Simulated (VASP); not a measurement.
# LuZn (Pm-3m) in VASP: notebook

The runs below take LuZn through single point, with PBEsol.

Program: VASP 6.6.1. These are calculated values, not measurements. Logs are shortened: lines on timing, memory, paths and dates and some standing lists are left out, and cuts for length are marked.

**1. The cell of the first run**

It takes space group Pm-3m (No. 221, cubic). Conventional cell: a = 3.395 Å, b = 3.395 Å, c = 3.395 Å, α = 90.00°, β = 90.00°, γ = 90.00°. Within 3.9 Å of Lu (site symmetry m-3m) lie 8 Zn at 2.94 Å and 6 Lu at 3.40 Å. Zn (site symmetry m-3m) has 8 Lu at 2.94 Å and 6 Zn at 3.40 Å within 3.9 Å.

**2. Single point, PBEsol**

The input, INCAR:

```
SYSTEM = LuZn
  ALGO = Normal
  EDIFF = 1E-6
  ENCUT = 520
  GGA = PS
  ISIF = 2
  ISMEAR = -1
  LASPH = .True.
  LCHARG = .True.
  LELF = .True.
  LREAL = .False.
  LVHAR = .True.
  LWAVE = .False.
  NBANDS = 26
  NELM = 60
  PREC = Accurate
  SIGMA = 0.1
```

The input, KPOINTS:

```
k-points
0
Gamma
  7 7 7
  0 0 0
```

The input, POSCAR:

```
LuZn
1.0
    3.3953075923      0.0000000000      0.0000000000
    0.0000000000      3.3953075923      0.0000000000
    0.0000000000      0.0000000000      3.3953075923
Lu Zn
1 1
Direct
    0.0000000000      0.0000000000      0.0000000000
    0.5000000000      0.5000000000      0.5000000000
```

Potentials or basis: VASP PAW PBE potentials, release 64 (Lu, Zn).

On the command line:

```sh
$ cat potpaw_PBE.64/Lu/POTCAR potpaw_PBE.64/Zn/POTCAR > POTCAR
$ mpirun -np 1 vasp_std > vasp.out
```

OUTCAR:

```text
SYSTEM = LuZn
   EDIFF = 1E-6
   ENCUT = 520
   GGA = PS
   ISIF = 2
   ISMEAR = -1
   LASPH = .True.
   LREAL = .False.
   NELM = 60
   PREC = Accurate

 ion  position               nearest neighbor table
   1  0.000  0.000  0.000-   2 2.94   2 2.94   2 2.94   2 2.94   2 2.94   2 2.94   2 2.94   2 2.94

   2  0.500  0.500  0.500-   1 2.94   1 2.94   1 2.94   1 2.94   1 2.94   1 2.94   1 2.94   1 2.94

  LATTYP: Found a simple cubic cell.
 ALAT       =     3.3953075923

  Lattice vectors:

 A1 = (   3.3953075923,   0.0000000000,   0.0000000000)
 A2 = (   0.0000000000,   3.3953075923,   0.0000000000)
 A3 = (   0.0000000000,   0.0000000000,   3.3953075923)

Analysis of symmetry for initial positions (statically):
=====================================================================
 Subroutine PRICEL returns:
 Original cell was already a primitive cell.

 Routine SETGRP: Setting up the symmetry group for a
 simple cubic supercell.

 Subroutine GETGRP returns: Found 48 space group operations
 (whereof 48 operations were pure point group operations)
 out of a pool of 48 trial point group operations.

The static configuration has the point symmetry O_h .

Analysis of symmetry for dynamics (positions and initial velocities):
=====================================================================
 Subroutine PRICEL returns:
 Original cell was already a primitive cell.

 Routine SETGRP: Setting up the symmetry group for a
 simple cubic supercell.

 Subroutine GETGRP returns: Found 48 space group operations
 (whereof 48 operations were pure point group operations)
 out of a pool of 48 trial point group operations.

The dynamic configuration has the point symmetry O_h .

 Subroutine INISYM returns: Found 48 space group operations
 (whereof 48 operations are pure point group operations),
 and found     1 'primitive' translations

----------------------------------------------------------------------------------------

                                     Primitive cell

  volume of cell :      39.1415

  direct lattice vectors                    reciprocal lattice vectors
     3.395307592  0.000000000  0.000000000     0.294524126  0.000000000  0.000000000
     0.000000000  3.395307592  0.000000000     0.000000000  0.294524126  0.000000000
[... 74 lines left out ...]
   ISPIN  =      1    spin polarized calculation?
   LNONCOLLINEAR =      F non collinear calculations
   LSORBIT =      F    spin-orbit coupling
   LASPH  =      T    aspherical Exc in radial PAW
   ENCUT  =  520.0 eV  38.22 Ry    6.18 a.u.   6.31  6.31  6.31*2*pi/ulx,y,z
   NELM   =     60;   NELMIN=  2; NELMDL= -5     # of ELM steps
   EDIFF  = 0.1E-05   stopping-criterion for ELM
   LREAL  =      F    real-space projection
   EDIFFG = 0.1E-04   stopping-criterion for IOM
   NSW    =      0    number of steps for IOM
   IBRION =     -1    ionic relax: 0-MD 1-quasi-New 2-CG
   NFREE  =      0    steps in history (QN), initial steepest desc. (CG)
   ISIF   =      2    stress and relaxation
   ISYM   =      2    0-nonsym 1-usesym 2-fastsym
   POTIM  = 0.5000    time-step for ionic-motion
   TEBEG  =    0.0;   TEEND  =   0.0 temperature during run
   PSTRESS=    0.0 pullay stress
   NELECT =      37.0000    total number of electrons
   NUPDOWN=      -1.0000    fix difference up-down
   EMIN   =  10.00;   EMAX   =-10.00  energy-range for DOS
   EFERMI =   0.00;   METHOD = LEGACY
   ISMEAR =    -1;   SIGMA  =   0.10  broadening in eV -4-tet -1-fermi 0-gaus
   EFERMI_NEDOS =   21; number of points for ismear=-14 and -15
   IALGO  =     38    algorithm
   IMIX   =      4    mixing-type and parameters
     AMIX     =   0.40;   BMIX     =  1.00
     AMIX_MAG =   1.60;   BMIX_MAG =  1.00
  volume/ion in A,a.u.               =      19.57       132.07
  Fermi-wavevector in a.u.,A,eV,Ry     =   1.606681  3.036187 35.122396  2.581423
  Thomas-Fermi vector in A             =   2.702830
   LORBIT       =      0    0 simple, 1 ext, 2 COOP (PROOUT), +10 PAW based schemes
   GGA     = PS    functional components
   LHFCALC =     F    Hartree Fock is set to
   AEXX    =    0.0000 exact exchange contribution
   IVDW    =     0    specifies the selected vdW correction
   LEPSILON=     F    determine dielectric tensor
   LRPA    =     F    only Hartree local field effects (RPA)
 non-spin polarized calculation
  energy-cutoff  :      520.00
  volume of cell :       39.14
 maximum number of plane-waves:      1066
 NGX is ok and might be reduce to    28
   NGX = 13   NGY = 13   NGZ = 13

 number of electron      37.0000008 magnetization

 Free energy of the ion-electron system (eV)
  ---------------------------------------------------
  ext. energy  EPLUGINS =         0.00000000
  ---------------------------------------------------
  free energy    TOTEN  =        -7.23861765 eV

  energy without entropy =       -7.18831158  energy(sigma->0) =       -7.21346462

 E-fermi :   2.8602     XC(G=0): -11.7548

 val. band max:        2.8585819452   @ k =   0.1429   0.1429   0.0000
 cond. band min:       2.8894488219   @ k =   0.1429   0.1429   0.0000
 fundamental gap:      0.0308668768
 Fermi energy:         2.8602433767

 k-point     1 :       0.0000    0.0000    0.0000
  band No.  band energies     occupation
      1     -53.2742      2.00000
      2     -23.8227      2.00000
      3     -23.8227      2.00000
      4     -23.8227      2.00000
      5      -5.3652      2.00000
      6      -4.4853      2.00000
[... 569 lines left out ...]
     25      10.8897      0.00000
     26      12.7602      0.00000

------------------------ aborting loop because EDIFF is reached ----------------------------------------

  FORCE on cell =-STRESS in cart. coord.  units (eV):
  Direction    XX          YY          ZZ          XY          YZ          ZX
  --------------------------------------------------------------------------------------
  -------------------------------------------------------------------------------------
  Total        0.6410270      0.6410270      0.6410270      0.0000000      0.0000000     -0.0000000
  in kB       26.2391380     26.2391380     26.2391380      0.0000000      0.0000000     -0.0000000
  external PRESSURE =      26.2391380 kB  Pullay stress =       0.0000000 kB

 VOLUME and BASIS-vectors are now :
 -----------------------------------------------------------------------------
  energy-cutoff  :      520.00
  volume of cell :       39.14
      direct lattice vectors                 reciprocal lattice vectors
     3.395307592  0.000000000  0.000000000     0.294524126  0.000000000  0.000000000
     0.000000000  3.395307592  0.000000000     0.000000000  0.294524126  0.000000000
     0.000000000  0.000000000  3.395307592     0.000000000  0.000000000  0.294524126

 POSITION                                       TOTAL-FORCE (eV/Angst)
 -----------------------------------------------------------------------------------
      0.00000      0.00000      0.00000         0.000000      0.000000      0.000000
      1.69765      1.69765      1.69765         0.000000      0.000000      0.000000
 -----------------------------------------------------------------------------------
    total drift:                               -0.000000      0.000000      0.000000

  FREE ENERGIE OF THE ION-ELECTRON SYSTEM (eV)
  ---------------------------------------------------
  free  energy   TOTEN  =        -7.2386176531 eV

  energy  without entropy=       -7.1883115836  energy(sigma->0) =       -7.21346462
```

stdout:

```text
POSCAR found type information on POSCAR LuZn
 POSCAR found :  2 types and       2 ions
 scaLAPACK will be used
 -----------------------------------------------------------------------------
|                                                                             |
|                                                                             |
|     You enforced a specific xc type in the INCAR file but a different       |
|     I HOPE YOU KNOW WHAT YOU ARE DOING!                                     |
|                                                                             |
 -----------------------------------------------------------------------------

 LDA part: xc-table for (Slater+PW92), standard interpolation
 POSCAR, INCAR and KPOINTS ok, starting setup
 FFT: planning ... GRIDC
 FFT: planning ... GRID_SOFT
 FFT: planning ... GRID
 WAVECAR not read
 entering main loop
```

It took 19 s on 1 thread of Intel Xeon 6975P-C, shared host; peak memory 0.18 GiB.

Results:

```yaml
Free_energy: -7.2386 eV
Pressure: 2.6 GPa
```

Caveat: the PAW data sets were made with another functional, which shifts forces and pressure a little; spin-orbit coupling is left out, which moves the levels of the heavy elements.

**3. Single point, PBEsol**

This run uses another cell than the first one, of 20.14 Å³/atom, 1.029 times its volume.

The input, INCAR:

```
PREC = Accurate ; ENCUT = 520
EDIFF = 1E-7 ; ISMEAR = -1
SIGMA = 0.1 ; LREAL = F
LASPH = T ; NELM = 60
ALGO = Normal ; ISIF = 2
LWAVE = F ; LCHARG = T
GGA = PS ; LELF = T
LVHAR = T ; NBANDS = 26
```

The input, KPOINTS:

```
regular mesh
0
Gamma
  7 7 7
```

The input, POSCAR:

```
LuZn
1.0
    3.4278005484      0.0000000000      0.0000000000
    0.0000000000      3.4278005484      0.0000000000
    0.0000000000      0.0000000000      3.4278005484
Lu Zn
1 1
Direct
    0.0000000000      0.0000000000      0.0000000000
    0.5000000000      0.5000000000      0.5000000000
```

Potentials or basis: VASP PAW PBE potentials, release 64 (Lu, Zn).

On the command line:

```sh
$ cat potpaw_PBE.64/Lu/POTCAR potpaw_PBE.64/Zn/POTCAR > POTCAR
$ mpirun -np 1 vasp_std > vasp.out
```

Wall time 25 s (1 thread of Intel Xeon 6975P-C, shared host); peak memory 0.18 GiB.

It converged, with:

```yaml
Free_energy: -7.2493 eV
Pressure: 0.3 GPa
```

Levels at points of the mesh, in eV from the Fermi level:
```csv
k point,band 16,band 17,band 18,band 19,band 20,band 21
"(0.00, 0.00, 0.00)",-4.94,-4.92,0.09,0.09,5.13,5.13
```

Caveat: the PAW data sets were made with another functional, which shifts forces and pressure a little; spin-orbit coupling is left out, which moves the levels of the heavy elements.

**4. Single point, PBEsol**

This run uses another cell than the first one, of 20.71 Å³/atom, 1.058 times its volume.

The input, INCAR:

```
ALGO = Normal
EDIFF = 1E-6
ENCUT = 520
GGA = PS
ISIF = 2
ISMEAR = -1
LASPH = T
LCHARG = F
LREAL = F
LWAVE = F
NBANDS = 26
NELM = 60
PREC = Accurate
SIGMA = 0.1
```

The input, KPOINTS:

```
k-points
0
Gamma
  7 7 7
```

The input, POSCAR:

```
LuZn
1.0
    3.4596888963      0.0000000000      0.0000000000
    0.0000000000      3.4596888963      0.0000000000
    0.0000000000      0.0000000000      3.4596888963
Lu Zn
1 1
Direct
    0.0000000000      0.0000000000      0.0000000000
    0.5000000000      0.5000000000      0.5000000000
```

Potentials or basis: VASP PAW PBE potentials, release 64 (Lu, Zn).

On the command line:

```sh
$ cat potpaw_PBE.64/Lu/POTCAR potpaw_PBE.64/Zn/POTCAR > POTCAR
$ mpirun -np 1 vasp_std > vasp.out
```

OUTCAR:

```text
EDIFF = 1E-6
   ENCUT = 520
   GGA = PS
   ISIF = 2
   ISMEAR = -1
   LASPH = T
   LREAL = F
   NELM = 60
   PREC = Accurate

 ion  position               nearest neighbor table
   1  0.000  0.000  0.000-   2 3.00   2 3.00   2 3.00   2 3.00   2 3.00   2 3.00   2 3.00   2 3.00

   2  0.500  0.500  0.500-   1 3.00   1 3.00   1 3.00   1 3.00   1 3.00   1 3.00   1 3.00   1 3.00

  LATTYP: Found a simple cubic cell.
 ALAT       =     3.4596888963

  Lattice vectors:

 A1 = (   3.4596888963,   0.0000000000,   0.0000000000)
 A2 = (   0.0000000000,   3.4596888963,   0.0000000000)
 A3 = (   0.0000000000,   0.0000000000,   3.4596888963)

Analysis of symmetry for initial positions (statically):
=====================================================================
 Subroutine PRICEL returns:
 Original cell was already a primitive cell.

 Routine SETGRP: Setting up the symmetry group for a
[... 155 lines left out ...]
 Free energy of the ion-electron system (eV)
  ---------------------------------------------------
  ext. energy  EPLUGINS =         0.00000000
  ---------------------------------------------------
  free energy    TOTEN  =        -7.24456933 eV

  energy without entropy =       -7.19420767  energy(sigma->0) =       -7.21938850

 E-fermi :   2.6010     XC(G=0): -11.4585

 val. band max:        2.4934817668   @ k =   0.1429   0.0000   0.0000
 cond. band min:       2.6036991538   @ k =   0.1429   0.1429   0.0000
 fundamental gap:      0.1102173870
 Fermi energy:         2.6009977372

 k-point     1 :       0.0000    0.0000    0.0000
  band No.  band energies     occupation
      1     -53.6912      2.00000
      2     -24.2450      2.00000
      3     -24.2450      2.00000
      4     -24.2450      2.00000
      5      -5.3871      2.00000
      6      -4.6312      2.00000
[... 569 lines left out ...]
     25      10.1484      0.00000
     26      11.7602      0.00000

------------------------ aborting loop because EDIFF is reached ----------------------------------------

  FORCE on cell =-STRESS in cart. coord.  units (eV):
  Direction    XX          YY          ZZ          XY          YZ          ZX
  --------------------------------------------------------------------------------------
  -------------------------------------------------------------------------------------
  Total       -0.4453664     -0.4453664     -0.4453664      0.0000000      0.0000000      0.0000000
  in kB      -17.2312545    -17.2312545    -17.2312545      0.0000000      0.0000000      0.0000000
  external PRESSURE =     -17.2312545 kB  Pullay stress =       0.0000000 kB

 VOLUME and BASIS-vectors are now :
 -----------------------------------------------------------------------------
  energy-cutoff  :      520.00
  volume of cell :       41.41
      direct lattice vectors                 reciprocal lattice vectors
     3.459688896  0.000000000  0.000000000     0.289043330  0.000000000  0.000000000
     0.000000000  3.459688896  0.000000000     0.000000000  0.289043330  0.000000000
     0.000000000  0.000000000  3.459688896     0.000000000  0.000000000  0.289043330

 POSITION                                       TOTAL-FORCE (eV/Angst)
 -----------------------------------------------------------------------------------
      0.00000      0.00000      0.00000         0.000000      0.000000      0.000000
      1.72984      1.72984      1.72984         0.000000      0.000000      0.000000
 -----------------------------------------------------------------------------------
    total drift:                               -0.000000      0.000000      0.000000

  FREE ENERGIE OF THE ION-ELECTRON SYSTEM (eV)
  ---------------------------------------------------
  free  energy   TOTEN  =        -7.2445693256 eV

  energy  without entropy=       -7.1942076671  energy(sigma->0) =       -7.21938850
```

Wall time 22 s (1 thread of Intel Xeon 6975P-C, shared host); peak memory 0.18 GiB.

Results:

```yaml
Free_energy: -7.2446 eV
Pressure: -1.7 GPa
```

Caveat: the PAW data sets were made with another functional, which shifts forces and pressure a little; spin-orbit coupling is left out, which moves the levels of the heavy elements.

**5. The runs side by side**

```tsv
cell	gap on the mesh (eV)	pressure (GPa)
a = 3.395 Å, 2 atoms	none	2.6
a = 3.428 Å, 2 atoms	none	0.3
a = 3.460 Å, 2 atoms	none	-1.7
```

Alike in all rows: task single point; level PBEsol; potentials or basis VASP PAW PBE potentials, release 64 (Lu, Zn); no spin polarisation; k mesh 7 × 7 × 7; cutoff (eV) 520; smearing fermi-dirac 0.1 eV.

Caveats: the PAW data sets were made with another functional, which shifts forces and pressure a little; spin-orbit coupling is left out, which moves the levels of the heavy elements.

Absolute energies hang on the potentials; compare differences alone.
